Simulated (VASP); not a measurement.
# Ta8NO20 (a cell with a defect) in VASP: notebook

Runs on Ta8NO20 (a cell with a defect). Level: PBEsol. Tasks: single point.

Everything below comes from runs of VASP 6.6.1. Logs are shortened: lines on timing, memory, paths and dates and some standing lists are left out, and cuts for length are marked.

### Step 1. The cell of the first run

The cell holds a defect, 29 atoms: a = 12.505 Å, b = 6.727 Å, c = 13.272 Å, α = 68.64°, β = 30.07°, γ = 81.29°.

### Step 2. Single point, PBEsol

INCAR reads:

```
PREC = Accurate ; ENCUT = 520
EDIFF = 1E-6 ; ISMEAR = 0
SIGMA = 0.01 ; LREAL = False
LASPH = True ; NELM = 120
ALGO = Normal ; ISIF = 2
LWAVE = False ; LCHARG = False
GGA = PS ; NELECT = 214.0
NBANDS = 126 ; GGA_COMPAT = False
```

KPOINTS reads:

```
Automatic mesh
0
Gamma
  1 1 1
  0.25 0.25 0.25
```

POSCAR reads:

```
Ta8NO20
1.0
    0.0000000000     11.9846651800      3.5696847700
    5.7020527300      0.0000000000      3.5696847700
    5.7020527300     11.9846651800      0.0000000000
Ta O N
8 20 1
Direct
    0.1083842715      0.4115616826      0.7412409367
    0.6121252997      0.9056351770      0.2416800133
    0.4055893797      0.1165605178      0.7313031666
    0.9065517811      0.6099707664      0.2314584441
    0.2593358123      0.2658508978      0.3831975718
    0.7546635672      0.7588544823      0.8867039284
    0.2671082682      0.2559110962      0.0884000871
    0.7607975991      0.7562294940      0.5926463002
    0.3213041165      0.6983583890      0.5596307423
    0.8361978156      0.1795866271      0.0559181557
    0.1959155096      0.8230951324      0.9152195795
    0.7075237623      0.3109027398      0.4114449517
    0.4325774780      0.5841042555      0.1724596000
    0.9453427108      0.0764935529      0.6678888902
    0.0796313881      0.9384596300      0.2955108838
    0.5874693311      0.4346619293      0.7926941778
    0.4375722366      0.1036224645      0.3002695172
    0.8770190838      0.5995649473      0.9164815139
    0.0981216259      0.4345951948      0.1694180514
    0.5816947699      0.9205084722      0.6789711354
    0.2088662212      0.3214761478      0.5582607698
    0.6636860011      0.8506855949      0.0814194023
    0.3239132559      0.2004310683      0.9036550816
    0.8163720088      0.6962639648      0.4070491300
    0.2750729679      0.2670569252      0.7203977147
    0.7576754709      0.7352193072      0.2331966233
    0.2676881328      0.2498839935      0.2317447322
    0.7521788189      0.7712104297      0.7375975621
   -0.0726296842      0.5554961198      0.7739803372
```

Potentials or basis: VASP PAW PBE potentials, release 64 (Ta_pv, O, N).

Started as:

```
$ cat potpaw_PBE.64/Ta_pv/POTCAR potpaw_PBE.64/O/POTCAR potpaw_PBE.64/N/POTCAR > POTCAR
$ mpirun -np 1 vasp_std > vasp.out
```

OUTCAR:

```text
PREC = Accurate
   ENCUT = 520
   EDIFF = 1E-6
   ISMEAR = 0
   LREAL = False
   LASPH = True
   NELM = 120
   ISIF = 2
   GGA = PS
   NELECT = 214.0

 ion  position               nearest neighbor table
   1  0.108  0.412  0.741-  21 1.84   9 1.92  10 1.93  25 1.99  29 2.05  18 2.18   2 3.56   2 3.58

   2  0.612  0.906  0.242-  22 1.79  10 1.90   9 1.91  26 1.94  17 2.02   1 3.56   1 3.58
   3  0.406  0.117  0.731-  23 1.82  25 1.87  12 1.92  11 1.93  20 2.05   4 3.55   4 3.59
   4  0.907  0.610  0.231-  24 1.81  26 1.91  11 1.91  12 1.92  19 2.06   3 3.55   3 3.59
   5  0.259  0.266  0.383-  17 1.81  14 1.91  13 1.91  27 1.96  21 1.99   6 3.53
   6  0.755  0.759  0.887-  14 1.93  13 1.93  29 1.94  18 1.97  28 1.98  22 2.05   5 3.53
   7  0.267  0.256  0.088-  19 1.82  27 1.89  15 1.92  16 1.93  23 2.06   8 3.55   8 3.59
   8  0.761  0.756  0.593-  20 1.81  28 1.87  15 1.92  16 1.92  24 2.10   7 3.55   7 3.59
   9  0.321  0.698  0.560-   2 1.91   1 1.92
  10  0.836  0.180  0.056-   2 1.90   1 1.93
  11  0.196  0.823  0.915-   4 1.91   3 1.93
  12  0.708  0.311  0.411-   4 1.92   3 1.92
  13  0.433  0.584  0.172-   5 1.91   6 1.93
  14  0.945  0.076  0.668-   5 1.91   6 1.93
  15  0.080  0.938  0.296-   8 1.92   7 1.92
  16  0.587  0.435  0.793-   8 1.92   7 1.93
  17  0.438  0.104  0.300-   5 1.81   2 2.02
  18  0.877  0.600  0.916-  29 1.53   6 1.97   1 2.18
  19  0.098  0.435  0.169-   7 1.82   4 2.06
  20  0.582  0.921  0.679-   8 1.81   3 2.05
  21  0.209  0.321  0.558-   1 1.84   5 1.99
  22  0.664  0.851  0.081-   2 1.79   6 2.05
  23  0.324  0.200  0.904-   3 1.82   7 2.06
  24  0.816  0.696  0.407-   4 1.81   8 2.10
  25  0.275  0.267  0.720-   3 1.87   1 1.99
  26  0.758  0.735  0.233-   4 1.91   2 1.94
  27  0.268  0.250  0.232-   7 1.89   5 1.96
  28  0.752  0.771  0.738-   8 1.87   6 1.98
  29  0.927  0.555  0.774-  18 1.53   6 1.94   1 2.05

  LATTYP: Found a face centered orthorhombic cell.
 ALAT       =     7.1393695400
 B/A-ratio  =     1.5973546958
 C/A-ratio  =     3.3573455227

  Lattice vectors:

 A1 = (   5.7020527300,  11.9846651800,   0.0000000000)
 A2 = (   0.0000000000,  11.9846651800,   3.5696847700)
 A3 = (   5.7020527300,   0.0000000000,   3.5696847700)

Analysis of symmetry for initial positions (statically):
=====================================================================
 Subroutine PRICEL returns:
 Original cell was already a primitive cell.

 Routine SETGRP: Setting up the symmetry group for a
 face centered orthorhombic supercell.

 Subroutine GETGRP returns: Found  1 space group operations
 (whereof  1 operations were pure point group operations)
 out of a pool of  8 trial point group operations.

The static configuration has the point symmetry C_1 .

Analysis of symmetry for dynamics (positions and initial velocities):
=====================================================================
 Subroutine PRICEL returns:
 Original cell was already a primitive cell.

 Routine SETGRP: Setting up the symmetry group for a
 face centered orthorhombic supercell.

 Subroutine GETGRP returns: Found  1 space group operations
 (whereof  1 operations were pure point group operations)
 out of a pool of  8 trial point group operations.

The dynamic configuration has the point symmetry C_1 .

 Subroutine INISYM returns: Found  1 space group operations
 (whereof  1 operations are pure point group operations),
 and found     1 'primitive' translations

----------------------------------------------------------------------------------------

                                     Primitive cell

  volume of cell :     487.8845

  direct lattice vectors                    reciprocal lattice vectors
     0.000000000 11.984665180  3.569684770    -0.087687719  0.041719981  0.140068390
     5.702052730  0.000000000  3.569684770     0.087687719 -0.041719981  0.140068390
     5.702052730 11.984665180  0.000000000     0.087687719  0.041719981 -0.140068390

  length of vectors
    12.504992956  6.727262050 13.271985715     0.170437223  0.170437223  0.170437223

  position of ions in fractional coordinates (direct lattice)
     0.108384272  0.411561683  0.741240937
     0.612125300  0.905635177  0.241680013
     0.405589380  0.116560518  0.731303167
     0.906551781  0.609970766  0.231458444
     0.259335812  0.265850898  0.383197572
     0.754663567  0.758854482  0.886703928
[... 21 lines left out ...]
     0.752178819  0.771210430  0.737597562
     0.927370316  0.555496120  0.773980337

  ion indices of the primitive-cell ions
   primitive index   ion index
                 1           1
                 2           2
                 3           3
                 4           4
                 5           5
                 6           6
[... 21 lines left out ...]
                28          28
                29          29

----------------------------------------------------------------------------------------

 KPOINTS: Automatic mesh

Automatic generation of k-mesh.
 Grid dimensions read from file:
 generate k-points for:    1    1    1

 Generating k-lattice:

  Cartesian coordinates                     Fractional coordinates (reciprocal lattice)
    -0.087687719  0.041719981  0.140068390     1.000000000 -0.000000000 -0.000000000
     0.087687719 -0.041719981  0.140068390     0.000000000  1.000000000  0.000000000
     0.087687719  0.041719981 -0.140068390     0.000000000  0.000000000  1.000000000

  Length of vectors
     0.170437223  0.170437223  0.170437223

  Shift w.r.t. Gamma in fractional coordinates (k-lattice)
     0.250000000  0.250000000  0.250000000

 Subroutine IBZKPT returns following result:
 ===========================================

 Found      4 irreducible k-points:

 Following reciprocal coordinates:
            Coordinates               Weight
  0.250000  0.250000  0.250000      2.000000
  0.000000 -0.000000 -0.250000      2.000000
 -0.250000  0.000000  0.000000      2.000000
  0.000000 -0.250000 -0.000000      2.000000
   k-points           NKPTS =      4   k-points in BZ     NKDIM =      4   number of bands    NBANDS=    126
   number of dos      NEDOS =    301   number of ions     NIONS =     29
   total plane-waves  NPLWV = 480000
   dimension x,y,z NGX =    96 NGY =   50 NGZ =  100
   dimension x,y,z NGXF=   192 NGYF=  100 NGZF=  200
   ions per type =               8  20   1
   NGX,Y,Z   is equivalent  to a cutoff of  12.76, 12.36, 12.53 a.u.
   NGXF,Y,Z  is equivalent  to a cutoff of  25.53, 24.71, 25.05 a.u.
 SYSTEM =  unknown system
   PREC   = accura    normal or accurate (medium, high low for compatibility)
   ISTART =      0    job   : 0-new  1-cont  2-samecut
   ICHARG =      2    charge: 1-file 2-atom 10-const
   ISPIN  =      1    spin polarized calculation?
   LNONCOLLINEAR =      F non collinear calculations
   LSORBIT =      F    spin-orbit coupling
   LASPH  =      T    aspherical Exc in radial PAW
   ENCUT  =  520.0 eV  38.22 Ry    6.18 a.u.  23.25 12.51 24.68*2*pi/ulx,y,z
   NELM   =    120;   NELMIN=  2; NELMDL= -5     # of ELM steps
   EDIFF  = 0.1E-05   stopping-criterion for ELM
   LREAL  =      F    real-space projection
   EDIFFG = 0.1E-04   stopping-criterion for IOM
   NSW    =      0    number of steps for IOM
   IBRION =     -1    ionic relax: 0-MD 1-quasi-New 2-CG
   NFREE  =      0    steps in history (QN), initial steepest desc. (CG)
   ISIF   =      2    stress and relaxation
   ISYM   =      2    0-nonsym 1-usesym 2-fastsym
   POTIM  = 0.5000    time-step for ionic-motion
   TEBEG  =    0.0;   TEEND  =   0.0 temperature during run
   PSTRESS=    0.0 pullay stress
   NELECT =     214.0000    total number of electrons
   NUPDOWN=      -1.0000    fix difference up-down
   EMIN   =  10.00;   EMAX   =-10.00  energy-range for DOS
   EFERMI =   0.00;   METHOD = LEGACY
   ISMEAR =     0;   SIGMA  =   0.01  broadening in eV -4-tet -1-fermi 0-gaus
   EFERMI_NEDOS =   21; number of points for ismear=-14 and -15
   IALGO  =     38    algorithm
   IMIX   =      4    mixing-type and parameters
     AMIX     =   0.40;   BMIX     =  1.00
     AMIX_MAG =   1.60;   BMIX_MAG =  1.00
  volume/ion in A,a.u.               =      16.82       113.53
  Fermi-wavevector in a.u.,A,eV,Ry     =   1.243866  2.350567 21.050985  1.547204
  Thomas-Fermi vector in A             =   2.378158
   LORBIT       =      0    0 simple, 1 ext, 2 COOP (PROOUT), +10 PAW based schemes
   GGA     = PS    functional components
   LHFCALC =     F    Hartree Fock is set to
   AEXX    =    0.0000 exact exchange contribution
   IVDW    =     0    specifies the selected vdW correction
   LEPSILON=     F    determine dielectric tensor
   LRPA    =     F    only Hartree local field effects (RPA)
 non-spin polarized calculation
 Gauss-broadening in eV      SIGMA  =   0.01
  energy-cutoff  :      520.00
  volume of cell :      487.88
 maximum number of plane-waves:     13140
 NGX is ok and might be reduce to    96
   NGX = 47   NGY = 25   NGZ = 49

 number of electron     214.0000004 magnetization

 Free energy of the ion-electron system (eV)
  ---------------------------------------------------
  ext. energy  EPLUGINS =         0.00000000
  ---------------------------------------------------
  free energy    TOTEN  =      -285.73495036 eV

  energy without entropy =     -285.73495036  energy(sigma->0) =     -285.73495036

 E-fermi :   0.6871     XC(G=0):  -8.8834

 val. band max:        0.6258880506   @ k =  -0.2500   0.0000   0.0000
 cond. band min:       2.9040143990   @ k =   0.0000  -0.0000  -0.2500
 fundamental gap:      2.2781263484
 Fermi energy:         0.6870505967

 k-point     1 :       0.2500    0.2500    0.2500
  band No.  band energies     occupation
      1     -34.8148      2.00000
      2     -34.7689      2.00000
      3     -34.7268      2.00000
      4     -34.7167      2.00000
      5     -34.6974      2.00000
      6     -34.6764      2.00000
[... 111 lines left out ...]
    118       4.2749      0.00000
    119       4.4084      0.00000

 k-point     2 :       0.0000   -0.0000   -0.2500
  band No.  band energies     occupation
      1     -34.8148      2.00000
      2     -34.7689      2.00000
      3     -34.7269      2.00000
      4     -34.7167      2.00000
      5     -34.6975      2.00000
      6     -34.6764      2.00000
[... 111 lines left out ...]
    118       4.2862      0.00000
    119       4.3865      0.00000

 k-point     3 :      -0.2500    0.0000    0.0000
  band No.  band energies     occupation
      1     -34.8148      2.00000
      2     -34.7689      2.00000
      3     -34.7268      2.00000
      4     -34.7167      2.00000
      5     -34.6974      2.00000
      6     -34.6764      2.00000
[... 111 lines left out ...]
    118       4.2714      0.00000
    119       4.3992      0.00000

 k-point     4 :       0.0000   -0.2500   -0.0000
  band No.  band energies     occupation
      1     -34.8148      2.00000
      2     -34.7689      2.00000
      3     -34.7268      2.00000
      4     -34.7167      2.00000
      5     -34.6974      2.00000
      6     -34.6764      2.00000
[... 111 lines left out ...]
    118       4.2667      0.00000
    119       4.4173      0.00000
 [bands above 119 left out]

------------------------ aborting loop because EDIFF is reached ----------------------------------------

  FORCE on cell =-STRESS in cart. coord.  units (eV):
  Direction    XX          YY          ZZ          XY          YZ          ZX
  --------------------------------------------------------------------------------------
  -------------------------------------------------------------------------------------
  Total       15.3334121      7.6102532     12.1291011     -1.3724797     -0.2511055      0.1694122
  in kB       50.3538164     24.9915211     39.8310910     -4.5071242     -0.8246123      0.5563375
  external PRESSURE =      38.3921428 kB  Pullay stress =       0.0000000 kB

 VOLUME and BASIS-vectors are now :
 -----------------------------------------------------------------------------
  energy-cutoff  :      520.00
  volume of cell :      487.88
      direct lattice vectors                 reciprocal lattice vectors
     0.000000000 11.984665180  3.569684770    -0.087687719  0.041719981  0.140068390
     5.702052730  0.000000000  3.569684770     0.087687719 -0.041719981  0.140068390
     5.702052730 11.984665180  0.000000000     0.087687719  0.041719981 -0.140068390

 POSITION                                       TOTAL-FORCE (eV/Angst)
 -----------------------------------------------------------------------------------
      6.57334     10.18247      1.85604         0.052800      0.031844     -0.047424
      6.54205     10.23257      5.41793         0.126784      0.084803     -0.064855
      4.83456     13.62528      1.86391        -0.131961     -0.019841     -0.033896
      4.79787     13.63867      5.41351        -0.154749     -0.040097     -0.013552
      3.70091      7.70055      1.87475         0.101309     -0.062510     -0.022829
      9.38306     19.67124      5.40278         0.065980     -0.080157     -0.051297
[... 21 lines left out ...]
      8.60330     17.85447      5.43802         0.038595      0.050815      0.014995
      7.58074     20.39012      5.29337        -0.163827     -0.149708     -0.010083
 -----------------------------------------------------------------------------------
    total drift:                               -0.000070     -0.001648     -0.000162

  FREE ENERGIE OF THE ION-ELECTRON SYSTEM (eV)
  ---------------------------------------------------
  free  energy   TOTEN  =      -285.7349503561 eV

  energy  without entropy=     -285.7349503561  energy(sigma->0) =     -285.73495036
```

It took 29 min on 1 thread of AMD EPYC 7R13, shared host; peak memory 0.97 GiB.

What came out:

- Free energy: -285.7350 eV
- Largest force: 0.266 eV/Å

Forces in eV/Å, atoms in the order of the input:
```
Ta   0.053  0.032 -0.047
Ta   0.127  0.085 -0.065
Ta  -0.132 -0.020 -0.034
Ta  -0.155 -0.040 -0.014
Ta   0.101 -0.063 -0.023
Ta   0.066 -0.080 -0.051
Ta  -0.125  0.013 -0.024
Ta  -0.166  0.014 -0.025
O    0.092  0.078  0.019
O    0.038  0.030  0.043
O   -0.067 -0.029  0.015
O   -0.088 -0.029 -0.008
O    0.091 -0.055  0.040
O    0.056 -0.042  0.005
O   -0.078  0.037  0.008
O   -0.079  0.034  0.003
O   -0.118  0.096 -0.002
O    0.131  0.227  0.043
O    0.141 -0.086  0.019
O    0.151 -0.099  0.003
O   -0.121 -0.027  0.006
O   -0.154 -0.155  0.037
O    0.137  0.099  0.020
O    0.186  0.103  0.021
O    0.023 -0.053  0.014
O    0.002 -0.010 -0.008
O    0.012  0.040  0.001
O    0.039  0.051  0.015
N   -0.164 -0.150 -0.010
```

Caveat: the k points lie up to 1.07 Å⁻¹ apart; the cell carries a net charge on a neutralising background, which shifts energy and pressure; the cell is charged against a uniform background, so pressure and absolute levels hang on convention; the PAW data sets were made with another functional, which shifts forces and pressure a little; spin-orbit coupling is left out, which moves the levels of the heavy elements.

### Step 3. Single point, PBEsol

INCAR reads:

```
SYSTEM = Ta8NO20
PREC = Accurate
ENCUT = 520
EDIFF = 1E-6
ISMEAR = 0
SIGMA = 0.01
LREAL = .False.
LASPH = .True.
NELM = 120
ALGO = Normal
ISIF = 2
LWAVE = .False.
LCHARG = .False.
GGA = PS
NBANDS = 126
NELECT = 212.0
GGA_COMPAT = .False.
```

KPOINTS is that of step 2.

POSCAR reads:

```
Ta8NO20
1.0
    0.0000000000     11.9846651800      3.5696847700
    5.7020527300      0.0000000000      3.5696847700
    5.7020527300     11.9846651800      0.0000000000
Ta O N
8 20 1
Direct
    0.1070016113      0.3757616984      0.7587094720
    0.6108385004      0.8866066480      0.2479348652
    0.3989826694      0.0944533273      0.7474817978
    0.9009624094      0.6003316015      0.2416355179
    0.2402840223      0.2631716790      0.3980588453
    0.7796699664      0.8085974125      0.8529025163
    0.2496415109      0.2402820297      0.1070281591
    0.7602432766      0.7495157674      0.5943889717
    0.3389596483      0.6528611625      0.5601217179
    0.7814365003      0.2060169976      0.0732283555
    0.2019769947      0.7947216238      0.9249569297
    0.6665646071      0.3280283434      0.4360871746
    0.4820941169      0.5424550954      0.1530703186
    0.9066176345      0.1335318284      0.6926670222
    0.0807470150      0.9177846369      0.3087064668
    0.5632631531      0.4381669751      0.8181688298
    0.3248299928      0.0021047697      0.4092611305
    0.9850485230      0.6496061171      0.7601776305
    0.0578300735      0.3925959124      0.2059304010
    0.6060535449      0.9384491902      0.6559754847
    0.1872478955      0.3103860748      0.5815948286
    0.6904442960      0.8299836298      0.0679915825
    0.3171768026      0.1768701352      0.9197861236
    0.8176120811      0.6860889888      0.4135856260
    0.2083267648      0.2013889488      0.7947481119
    0.7900911931      0.7786139270      0.2045499434
    0.2426711087      0.2489697583      0.2564964819
    0.7417730648      0.7756525094      0.7501308184
    0.1293600227      0.8092542117      0.5444638764
```

Potentials or basis: VASP PAW PBE potentials, release 64 (Ta_pv, O, N).

Started as:

```
$ cat potpaw_PBE.64/Ta_pv/POTCAR potpaw_PBE.64/O/POTCAR potpaw_PBE.64/N/POTCAR > POTCAR
$ mpirun -np 1 vasp_std > vasp.out
```

It took 21 min on 1 thread of AMD EPYC 7R13, shared host; peak memory 0.97 GiB.

Results (log left out):

```
Free energy   : -286.6709 eV
Largest force : 0.264 eV/Å
```

Forces on the atoms (eV/Å):
```
Ta   0.197 -0.022  0.001
Ta   0.197  0.052  0.033
Ta  -0.096 -0.058 -0.027
Ta  -0.113 -0.072 -0.039
Ta   0.111  0.054  0.021
Ta   0.036  0.034 -0.050
Ta  -0.095  0.044 -0.021
Ta  -0.122  0.046 -0.045
O    0.051  0.041  0.008
O    0.084 -0.015  0.003
O   -0.086 -0.017  0.019
O   -0.050 -0.059  0.008
O    0.013 -0.001  0.076
O    0.122 -0.068  0.001
O   -0.080  0.055  0.010
O   -0.059  0.035  0.009
O   -0.160  0.070 -0.026
O    0.034  0.181 -0.188
O    0.113 -0.077 -0.002
O    0.105 -0.100  0.031
O   -0.184 -0.127  0.016
O   -0.083 -0.101 -0.001
O    0.140  0.093  0.027
O    0.157  0.082  0.024
O   -0.048  0.075 -0.030
O   -0.052  0.079  0.029
O   -0.026 -0.027 -0.005
O   -0.008 -0.050 -0.019
N   -0.096 -0.145  0.138
```

Levels at points of the mesh, in eV from the Fermi level:
| k point | band 102 | band 103 | band 104 | band 105 | band 106 | band 107 | band 108 | band 109 | band 110 | band 111 |
| --- | --- | --- | --- | --- | --- | --- | --- | --- | --- | --- |
| (0.25, 0.25, 0.25) | -1.12 | -1.06 | -0.69 | -0.51 | -0.08 | 2.79 | 3.02 | 3.06 | 3.21 | 3.47 |

Caveat: the k points lie up to 1.07 Å⁻¹ apart; the cell carries a net charge on a neutralising background, which shifts energy and pressure; the cell is charged against a uniform background, so pressure and absolute levels hang on convention; the PAW data sets were made with another functional, which shifts forces and pressure a little; spin-orbit coupling is left out, which moves the levels of the heavy elements.

(Part 1 of 2 ends here.)
